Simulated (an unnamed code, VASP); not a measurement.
# CaF2: VASP beside the unnamed code

One calculation is typed for both programs; each brings its own data sets and cutoff. How far apart do they land?

Method: plane waves, with VASP 6.6.1 beside it; single point at LDA, in the unnamed code.

**1. Starting point**

It takes space group Pnma (No. 62, orthorhombic). Conventional cell: a = 5.929 Å, b = 3.564 Å, c = 6.992 Å, α = 90.00°, β = 90.00°, γ = 90.00°. Ca has 9 F at 2.29 to 2.72 Å nearest. F has 4 Ca at 2.29 to 2.34 Å nearest. F has 5 Ca at 2.37 to 2.72 Å nearest. Farther neighbours and most contacts between anions are not listed.

Structure file:

```xyz
12
Lattice="5.9291 0.0000 0.0000 0.0000 3.5636 0.0000 0.0000 0.0000 6.9918" Properties=species:S:1:pos:R:3 pbc="T T T"
Ca    1.4878    2.6727    2.7138
Ca    4.4413    0.8909    4.2780
Ca    4.4523    2.6727    0.7821
Ca    1.4768    0.8909    6.2097
F     5.0783    0.8909    6.4778
F     0.8508    2.6727    0.5140
F     2.1138    0.8909    4.0099
F     3.8153    2.6727    2.9819
F     0.1270    2.6727    4.6547
F     5.8021    0.8909    2.3371
F     3.0915    2.6727    5.8330
F     2.8376    0.8909    1.1588
```

**2. VASP: single point, LDA**

With cell and atoms fixed, the geometry can't cause a difference; cores, projectors, grids and the points listed under the comparison can.

Lines of VASP's logs that name or quote its potential files are left out.

Contents of INCAR:

```
SYSTEM = CaF2
PREC = Accurate
ENCUT = 520
EDIFF = 1E-07
NELM = 100
ISMEAR = 0
SIGMA = 0.01
LREAL = .FALSE.
ALGO = Normal
GGA = CA
NBANDS = 60
LORBIT = 11
LWAVE = .FALSE.
LCHARG = .FALSE.
KPAR = 4
```

Contents of POSCAR:

```
CaF2
1.0
    5.9290983300      0.0000000000      0.0000000000
    0.0000000000      3.5636170700      0.0000000000
    0.0000000000      0.0000000000      6.9917818600
Ca F
4 8
Direct
    0.2509303200      0.7500000000      0.3881407700
    0.7490696800      0.2500000000      0.6118592300
    0.7509303200      0.7500000000      0.1118592300
    0.2490696800      0.2500000000      0.8881407700
    0.8565107400      0.2500000000      0.9264809500
    0.1434892600      0.7500000000      0.0735190500
    0.3565107400      0.2500000000      0.5735190500
    0.6434892600      0.7500000000      0.4264809500
    0.0214157700      0.7500000000      0.6657371900
    0.9785842300      0.2500000000      0.3342628100
    0.5214157700      0.7500000000      0.8342628100
    0.4785842300      0.2500000000      0.1657371900
```

Contents of KPOINTS:

```
Automatic mesh
0
Gamma
3 5 3
0 0 0
```

Potentials, in the order of the species: Ca_sv and F (PBE family, release 64).

Started as:

```console
mpirun -np 4 vasp_std
```

Numbers of over 12 decimals in the logs are rounded to 6 here.

Log:

```text
[banner, memory and clock lines left out]
running    4 mpi-ranks, on    1 nodes
 distrk:  each k-point on    1 cores,    4 groups
 distr:  one band on    1 cores,    1 groups

 POSCAR found type information on POSCAR CaF
 POSCAR found :  2 types and      12 ions
|                                                                             |
|               ----> ADVICE to this user running VASP <----                  |
|                                                                             |
|     You enforced a specific xc type in the INCAR file but a different       |
|     [... a line on the potential file left out ...]
|     I HOPE YOU KNOW WHAT YOU ARE DOING!                                     |
|                                                                             |

 LDA part: xc-table for (Slater(with rela. corr.)+CA(PZ))
 , standard interpolation
 POSCAR, INCAR and KPOINTS ok, starting setup
 FFT: planning ... GRIDC
 FFT: planning ... GRID_SOFT
 FFT: planning ... GRID
 WAVECAR not read
 entering main loop
       N       E                     dE             d eps       ncg     rms          rms(c)
DAV:   1     0.110749956774E+04    0.11075E+04   -0.51944E+04  1440   0.166E+03
DAV:   2     0.152732849435E+02   -0.10922E+04   -0.10614E+04  1724   0.489E+02
DAV:   3    -0.747262456348E+02   -0.90000E+02   -0.89643E+02  1728   0.149E+02
DAV:   4    -0.795695088878E+02   -0.48433E+01   -0.48356E+01  2360   0.262E+01
DAV:   5    -0.797138924149E+02   -0.14438E+00   -0.14434E+00  2080   0.422E+00    0.140E+01
DAV:   6    -0.761159696196E+02    0.35979E+01   -0.17878E+01  1772   0.178E+01    0.614E+00
DAV:   7    -0.760757731196E+02    0.40196E-01   -0.12224E+00  2096   0.469E+00    0.310E+00
DAV:   8    -0.760274130533E+02    0.48360E-01   -0.10880E-01  1816   0.196E+00    0.573E-01
DAV:   9    -0.760245330746E+02    0.28800E-02   -0.23429E-02  2384   0.697E-01    0.163E-01
DAV:  10    -0.760251313895E+02   -0.59831E-03   -0.28383E-03  1968   0.257E-01    0.469E-02
DAV:  11    -0.760251200268E+02    0.11363E-04   -0.16406E-04  2104   0.735E-02    0.359E-02
DAV:  12    -0.760251092518E+02    0.10775E-04   -0.72198E-05  1968   0.452E-02    0.991E-03
DAV:  13    -0.760251086463E+02    0.60544E-06   -0.61212E-06  2032   0.161E-02    0.660E-03
DAV:  14    -0.760251079028E+02    0.74353E-06   -0.32130E-06  1968   0.866E-03    0.247E-03
DAV:  15    -0.760251078453E+02    0.57500E-07   -0.83416E-07  1784   0.495E-03
   1 F= -.76025108E+02 E0= -.76025108E+02  d E =-.192219E-16
```

From OUTCAR (step 2):

```text
ion  position               nearest neighbor table
   1  0.251  0.750  0.388-   6 2.29   7 2.29   7 2.29   8 2.34   9 2.37  10 2.43  10 2.43
   2  0.749  0.250  0.612-   5 2.29   8 2.29   8 2.29   7 2.34  10 2.37   9 2.43   9 2.43
   3  0.751  0.750  0.112-   8 2.29   5 2.29   5 2.29   6 2.34  11 2.37  12 2.43  12 2.43
   4  0.249  0.250  0.888-   7 2.29   6 2.29   6 2.29   5 2.34  12 2.37  11 2.43  11 2.43
   5  0.857  0.250  0.926-   2 2.29   3 2.29   3 2.29   4 2.34
   6  0.143  0.750  0.074-   1 2.29   4 2.29   4 2.29   3 2.34
   7  0.357  0.250  0.574-   4 2.29   1 2.29   1 2.29   2 2.34
   8  0.643  0.750  0.426-   3 2.29   2 2.29   2 2.29   1 2.34
   9  0.021  0.750  0.666-   1 2.37   2 2.43   2 2.43
  10  0.979  0.250  0.334-   2 2.37   1 2.43   1 2.43
  11  0.521  0.750  0.834-   3 2.37   4 2.43   4 2.43
  12  0.479  0.250  0.166-   4 2.37   3 2.43   3 2.43

  LATTYP: Found a simple orthorhombic cell.
 ALAT       =     3.5636170700
 B/A-ratio  =     1.6637866004
 C/A-ratio  =     1.9619902258

 Subroutine GETGRP returns: Found  8 space group operations
 (whereof  2 operations were pure point group operations)

The static configuration has the point symmetry S_2 .
 The point group associated with its full space group is D_2h.

 Found     12 irreducible k-points:

   k-points           NKPTS =     12   k-points in BZ     NKDIM =     12   number of bands    NBANDS=     60

   dimension x,y,z NGX =    48 NGY =   28 NGZ =   54
   dimension x,y,z NGXF=    96 NGYF=   56 NGZF=  108

   ENCUT  =  520.0 eV  38.22 Ry    6.18 a.u.  11.02  6.63 13.00*2*pi/ulx,y,z

   NELECT =      96.0000    total number of electrons

 k-points in reciprocal lattice and weights: Automatic mesh
   0.00000000  0.00000000  0.00000000       0.022
   0.33333333  0.00000000  0.00000000       0.044
   0.00000000  0.20000000  0.00000000       0.044
   0.33333333  0.20000000  0.00000000       0.089
   0.00000000  0.40000000  0.00000000       0.044
   0.33333333  0.40000000  0.00000000       0.089
   0.00000000  0.00000000  0.33333333       0.044
   0.33333333  0.00000000  0.33333333       0.089
   0.00000000  0.20000000  0.33333333       0.089
   0.33333333  0.20000000  0.33333333       0.178
   0.00000000  0.40000000  0.33333333       0.089
   0.33333333  0.40000000  0.33333333       0.178

 average (electrostatic) potential at core
       1 -45.0072       2 -45.0072       3 -45.0072       4 -45.0072       5 -76.2915
       6 -76.2915       7 -76.2915       8 -76.2915       9 -75.9554      10 -75.9554
      11 -75.9554      12 -75.9554

 E-fermi :  -0.6977

 k-point     1 :       0.0000    0.0000    0.0000
  band No.  band energies     occupation
    ...
     44      -1.1323      2.00000
     45      -1.0359      2.00000
     46      -0.8325      2.00000
     47      -0.8222      2.00000
     48      -0.7521      2.00000
     49       6.7165      0.00000
     50       7.0514      0.00000
     51       7.5876      0.00000
     52       7.7053      0.00000
     53       8.2623      0.00000
    ...

 k-point     2 :       0.3333    0.0000    0.0000
  band No.  band energies     occupation
    ...
     44      -1.1644      2.00000
     45      -1.0568      2.00000
     46      -0.9725      2.00000
     47      -0.9333      2.00000
     48      -0.8096      2.00000
     49       7.3379      0.00000
     50       7.5858      0.00000
     51       7.6850      0.00000
     52       7.9512      0.00000
     53       8.1131      0.00000
    ...

 k-point     3 :       0.0000    0.2000    0.0000
  band No.  band energies     occupation
    ...
     44      -1.1594      2.00000
     45      -1.1345      2.00000
     46      -1.1216      2.00000
     47      -0.9698      2.00000
     48      -0.8623      2.00000
     49       7.3555      0.00000
     50       7.4727      0.00000
     51       7.7096      0.00000
     52       7.8728      0.00000
     53       8.2315      0.00000
    ...

  Total       -5.5744288     -5.6943200     -5.9325331     -0.0000000      0.0000000      0.0000000
  in kB      -60.4565558    -61.7568162    -64.3403177     -0.0000000      0.0000000      0.0000000
  external PRESSURE =     -62.1845632 kB  Pullay stress =       0.0000000 kB

  energy-cutoff  :      520.00
  volume of cell :      147.73
      direct lattice vectors                 reciprocal lattice vectors
     5.929098330  0.000000000  0.000000000     0.168659709  0.000000000  0.000000000
     0.000000000  3.563617070  0.000000000     0.000000000  0.280613764  0.000000000
     0.000000000  0.000000000  6.991781860     0.000000000  0.000000000  0.143025057

 POSITION                                       TOTAL-FORCE (eV/Angst)
 -----------------------------------------------------------------------------------
      1.48779      2.67271      2.71380        -0.012144     -0.000000      0.084090
      4.44131      0.89090      4.27799         0.012144     -0.000000     -0.084090
      4.45234      2.67271      0.78210        -0.012144      0.000000     -0.084090
      1.47676      0.89090      6.20969         0.012144     -0.000000      0.084090
      5.07834      0.89090      6.47775         0.027247     -0.000000      0.002396
      0.85076      2.67271      0.51403        -0.027247     -0.000000     -0.002396
      2.11379      0.89090      4.00992         0.027247     -0.000000     -0.002396
      3.81531      2.67271      2.98186        -0.027247     -0.000000      0.002396
      0.12698      2.67271      4.65469        -0.026765     -0.000000     -0.114832
      5.80212      0.89090      2.33709         0.026765     -0.000000      0.114832
      3.09153      2.67271      5.83298        -0.026765     -0.000000      0.114832
      2.83757      0.89090      1.15880         0.026765     -0.000000     -0.114832
 -----------------------------------------------------------------------------------
    total drift:                                0.000000     -0.000000      0.000000

  FREE ENERGIE OF THE ION-ELECTRON SYSTEM (eV)
  ---------------------------------------------------
  free  energy   TOTEN  =       -76.0251078453 eV

  energy  without entropy=      -76.0251078453  energy(sigma->0) =      -76.02510785

 total charge
# of ion       s       p       d       tot
------------------------------------------
    1        2.021   5.860   0.234   8.115
    2        2.021   5.860   0.234   8.115
    3        2.021   5.860   0.234   8.115
    4        2.021   5.860   0.234   8.115
    5        1.725   4.373   0.000   6.099
    6        1.725   4.373   0.000   6.099
    7        1.725   4.373   0.000   6.099
    8        1.725   4.373   0.000   6.099
    9        1.723   4.340   0.000   6.063
   10        1.723   4.340   0.000   6.063
   11        1.723   4.340   0.000   6.063
   12        1.723   4.340   0.000   6.063
--------------------------------------------------
tot         21.876  58.293   0.936  81.105

[... 3 further parts left out ...]
```

The PAW data sets were made with PBE, though LDA sets exist; this is a small mismatch.

**3. The unnamed code: single point, LDA**

The unnamed code runs on its default PAW (the set named soft_2) files.

The same cell, functional (in two slightly different forms), mesh and smearing now go to the unnamed code, which takes its cutoff from its data sets.

Contents of input.yaml:

```yaml
crystal:
  lattice:
    - [5.92909833, 0.0, 0.0]
    - [0.0, 3.56361707, 0.0]
    - [0.0, 0.0, 6.99178186]
  atoms:
    - { symbol: Ca, position: [0.25093032, 0.75, 0.38814077] }
    - { symbol: Ca, position: [0.74906968, 0.25, 0.61185923] }
    - { symbol: Ca, position: [0.75093032, 0.75, 0.11185923] }
    - { symbol: Ca, position: [0.24906968, 0.25, 0.88814077] }
    - { symbol: F, position: [0.85651074, 0.25, 0.92648095] }
    - { symbol: F, position: [0.14348926, 0.75, 0.07351905] }
    - { symbol: F, position: [0.35651074, 0.25, 0.57351905] }
    - { symbol: F, position: [0.64348926, 0.75, 0.42648095] }
    - { symbol: F, position: [0.02141577, 0.75, 0.66573719] }
    - { symbol: F, position: [0.97858423, 0.25, 0.33426281] }
    - { symbol: F, position: [0.52141577, 0.75, 0.83426281] }
    - { symbol: F, position: [0.47858423, 0.25, 0.16573719] }
hamiltonian:
  xc: lda
  pseudopotentials: { kind: paw }
kpoints:
  mp_grid: { grid: [3, 5, 3] }
scf:
  occupations: { method: gaussian, width: 0.01 }
  n_extra_bands: 7
output:
  forces: true
  stress: true
  eigenvalues: true
```

Started as:

```console
dft run input.yaml --threads 4 --pin off --max-ram 9216MiB --backend cpu --events-out ev --progress --plain --runs-dir out
```

Log:

```text
scf.n_extra_bands = 7 over 48 filled bands (N_el = 96.0): the run solves 55 bands
Engine: dft, aarch64-unknown-linux-gnu
Pseudopotentials: kind: paw
Pseudopotential: Ca, paw, valence charge 10, recommended cutoff 420 eV (normal), Ca.paw
Pseudopotential: F, paw, valence charge 7, recommended cutoff 420 eV (normal), F.paw
Functional definition: SPW92
  exchange = slater_x
  correlation = pw_c
Crystal: 12 atoms, lattice volume = 147.730 Å³
Basis set: ecut = 420 eV, 2875 PW (Γ)
Bands: 55, of which v1, the nominal top of the filled ones, is band 48 counted from 1 (47 counted from 0)
Symmetry: 8 space group operations
Space group: Pnma (ITA 62), of the structure as read, at distance tolerance 5.3e-5 Å
k-points: 12 of 45
Non-local potential: Ca, projectors of the file, l = 0: 3, l = 1: 2, l = 2: 2
Non-local potential: F, projectors of the file, l = 0: 2, l = 1: 2, l = 2: 1
PAW form: soft (Blöchl's): semilocal exchange-correlation on the pseudo side does not see the compensation charge
PAW frozen core: Ca, regenerated for the run's functional, and the local potential with it (the file was generated under x = pbe(κ = 0.804, μ = 0.219515), c = pbe(β = 0.066725))
PAW frozen core: F, regenerated for the run's functional, and the local potential with it (the file was generated under x = pbe(κ = 0.804, μ = 0.219515), c = pbe(β = 0.066725))
PAW one-centre angular grid: Ca, 110 points (default); XC on 64 Gauss nodes
PAW one-centre angular grid: F, 110 points (default); XC on 64 Gauss nodes
Initial density: superposition of atomic densities (neutral atoms: chi_scale 0, normalization atom), corrected by the library's trained network
Initial wavefunctions: pseudopotential atomic-orbital guess
Functional: x = slater, c = lda
SCF iter   1: F=—  HF=-13466.187081 eV  |F-HF|=—  |Δ(HF+E_count)|=         —  Δρ=2.22e-2  dr2=5.23e-1  ethr=1.77e-3  ⟨swp⟩=10.9  Hψ=3111  notcnv=0
preconditioner: auto → Resta (q_TF=auto, 2.539 Å⁻¹)  ε∞=3.7  [insulator: Δε(μ)=7.197 eV  Ē_g=17.495 eV  σ=0.010 eV  W_gap=1.00  n_scr=42 (ndim 8)  ℏωp=28.7 eV  f_vac=0.011  D(μ)=0.00/eV (n_scr^D=0)  ε∞_Penn≈3.7]
SCF iter   2: F=—  HF=-13466.042903 eV  |F-HF|=—  |Δ(HF+E_count)|=   1.44e-1  Δρ=6.03e-3  dr2=1.79e-2  ethr=5.44e-4  ⟨swp⟩=2.2  Hψ=1316  notcnv=0  defer=26
SCF iter   3: F=—  HF=-13466.037916 eV  |F-HF|=—  |Δ(HF+E_count)|=   4.99e-3  Δρ=2.51e-3  dr2=5.22e-3  ethr=1.87e-5  ⟨swp⟩=2.4  Hψ=987  notcnv=0  defer=26
SCF iter   4: F=—  HF=-13466.036678 eV  |F-HF|=—  |Δ(HF+E_count)|=   1.24e-3  Δρ=8.60e-4  dr2=6.56e-4  ethr=5.44e-6  ⟨swp⟩=3.1  Hψ=1269  notcnv=0  defer=26
SCF iter   5: F=—  HF=-13466.036523 eV  |F-HF|=—  |Δ(HF+E_count)|=   1.55e-4  Δρ=1.81e-4  dr2=3.15e-5  ethr=6.83e-7  ⟨swp⟩=2.0  Hψ=1215  notcnv=0  defer=26
SCF iter   6: F=—  HF=-13466.036518 eV  |F-HF|=—  |Δ(HF+E_count)|=   4.80e-6  Δρ=3.33e-5  dr2=1.23e-6  ethr=3.28e-8  ⟨swp⟩=2.0  Hψ=815  notcnv=0  defer=26
SCF iter   7: F=-13466.036519 eV  HF=-13466.036519 eV  |F-HF|=6.00e-9  |Δ(HF+E_count)|=   8.94e-7  Δρ=4.11e-6  dr2=2.06e-8  ethr=1.04e-10  ⟨swp⟩=11.9  Hψ=2665  notcnv=0
SCF 1 converged in 7 iterations: F = -13466.036519 eV  dr2 = 2.06e-8
  greatest PAW one-centre occupation: 0.996 electrons in one spin orbital (limit 2), on the Ca atom at site 3 (counted from 0), in its partial waves of l = 0
SCF converged after 7 iterations
Free energy (F): -13466.036519 eV
Harris-Foulkes:  -13466.036519 eV  (|F-HF|=6.00e-9)
Internal energy: -13466.036519 eV  (E = F + TS)
E sigma→0 (E₀):  -13466.036519 eV
Fermi energy:    7.722623 eV
--- Per-component energies (eV) ---
  E_band       = -669.997828
  E_kinetic    = 2756.887681
  E_local      = -6467.569000  (includes V_loc(G=0)·N_el)
  E_nonlocal   = 872.198953
  E_hartree    = 2232.194511
  E_xc         = -1171.292494
  E_vxc        = -1496.261483  (∫ρ·V_xc dr)
  E_paw        = -4764.854754  (= ΣΔE_a)
  E_vpaw       = -799.661910  (= ΣTr[D̂ρ^β])
  E_aug_tail   = 0.016102  (compensation charges beyond the density's cutoff)
  E_ewald      = -6925.656195
  E_core_change = 2.038677  (= ΣΔE_core)
  E_smearing   = -0.000000  (= −TS)
  E_closure    = 0.000000  (closes the sum)
  Σ components = -13466.036519   (vs F -13466.036519, Δ=0.00e0)
--- Forces (eV/Å), atoms counted from 1 ---
  atom   1  Ca    -0.01244732     0.00000000     0.10477637
  atom   2  Ca     0.01244732     0.00000000    -0.10477637
  atom   3  Ca    -0.01244732     0.00000000    -0.10477637
  atom   4  Ca     0.01244732     0.00000000     0.10477637
  atom   5  F      0.02573055     0.00000000     0.00589168
  atom   6  F     -0.02573055     0.00000000    -0.00589168
  atom   7  F      0.02573055     0.00000000    -0.00589168
  atom   8  F     -0.02573055     0.00000000     0.00589168
  atom   9  F     -0.03264541     0.00000000    -0.13481471
  atom  10  F      0.03264541    -0.00000000     0.13481471
  atom  11  F     -0.03264541    -0.00000000     0.13481471
  atom  12  F      0.03264541     0.00000000    -0.13481471
  max |Σ_I F_I| component: 2.78e-17 eV/Å
--- Stress (GPa, compression-positive) ---
       -6.307014       0.000000       0.000000
        0.000000      -6.488228       0.000000
        0.000000       0.000000      -6.828661
  P = ⅓ Tr σ = -6.5413 GPa (-65.413 kbar)
--- Band table (eV; the first three rows and the last of 12) ---
  k-point 0: bands = [... 44 lower, 3.7018, 3.9035, 3.9141, 3.9845, 11.4608, 11.8092, 12.3437, 12.4609, ... 3 higher]
  k-point 1: bands = [... 44 lower, 3.6593, 3.7592, 3.8216, 3.8799, 11.9763, 12.1014, 12.3912, 12.4647, ... 3 higher]
  k-point 2: bands = [... 44 lower, 3.6014, 3.6168, 3.7670, 3.8748, 12.1121, 12.2187, 12.4659, 12.6283, ... 3 higher]
  k-point 11: bands = [... 44 lower, 3.6942, 3.7178, 3.7865, 3.8077, 12.7562, 12.8556, 12.9804, 13.1260, ... 3 higher]
```

The job ended after 2.6 s (4 threads of Arm Neoverse N1, shared host; peak memory 0.47 GiB; 9.6 s of CPU time).

The run ends at a pressure of -6.54 GPa, with forces up to 0.14 eV/Å.

**4. Side by side**

Known differences besides the PAW data sets themselves: the two LDA forms differ slightly; the cutoff is 420 eV in the unnamed code and 520 eV in VASP; the unnamed code makes its cores anew for this functional, VASP keeps those of its PBE data sets. Total energies have different zeros and are not compared.

Compared:

```
              quantity  unnamed  VASP  difference
        pressure (GPa)   -6.54  -6.22       -0.32
gap on the k mesh (eV)   7.476  7.469      +0.008
```

Forces on 10 of the 12 atoms, picked by the larger force of the two programs (eV/Å; atoms numbered as in POSCAR):

```
atom        unnamed x, y, z           VASP x, y, z
 Ca1   -0.012, 0.000, 0.105   -0.012, 0.000, 0.084
 Ca2   0.012, 0.000, -0.105   0.012, 0.000, -0.084
 Ca3  -0.012, 0.000, -0.105  -0.012, 0.000, -0.084
 Ca4    0.012, 0.000, 0.105    0.012, 0.000, 0.084
  F7   0.026, 0.000, -0.006   0.027, 0.000, -0.002
  F8   -0.026, 0.000, 0.006   -0.027, 0.000, 0.002
  F9  -0.033, 0.000, -0.135  -0.027, 0.000, -0.115
 F10    0.033, 0.000, 0.135    0.027, 0.000, 0.115
 F11   -0.033, 0.000, 0.135   -0.027, 0.000, 0.115
 F12   0.033, 0.000, -0.135   0.027, 0.000, -0.115
```

The forces differ by 9.9 meV/Å r.m.s., which is 20.0 % of the r.m.s. force of 0.05 eV/Å (both taken over all components). The unnamed code's pressure holds a Pulay correction of 0.90 GPa; VASP's holds none.

**5. Results**

```json
{"r.m.s. force difference (single point, LDA)": "9.9 meV/Å"}
```

In words: The r.m.s. force difference is 9.9 meV/Å (single point, LDA), within the 12 meV/Å picked in this series as the mark of a large difference. Differences of this kind measure data sets and numerical settings, not the functional's error against experiment.

[Lines on the potential files, build, host, timing and source positions are cut from VASP's logs without a mark.]

[Logs are printed without paths, hosts, clocks, repeated set-up lines and the standing remarks that a program may print on its own settings, such as how far it seeks lower states.]

[Hosts, paths, dates, database ids (printed as entryN), source tags and the programs' standing remarks are cut or masked in the printed files.]
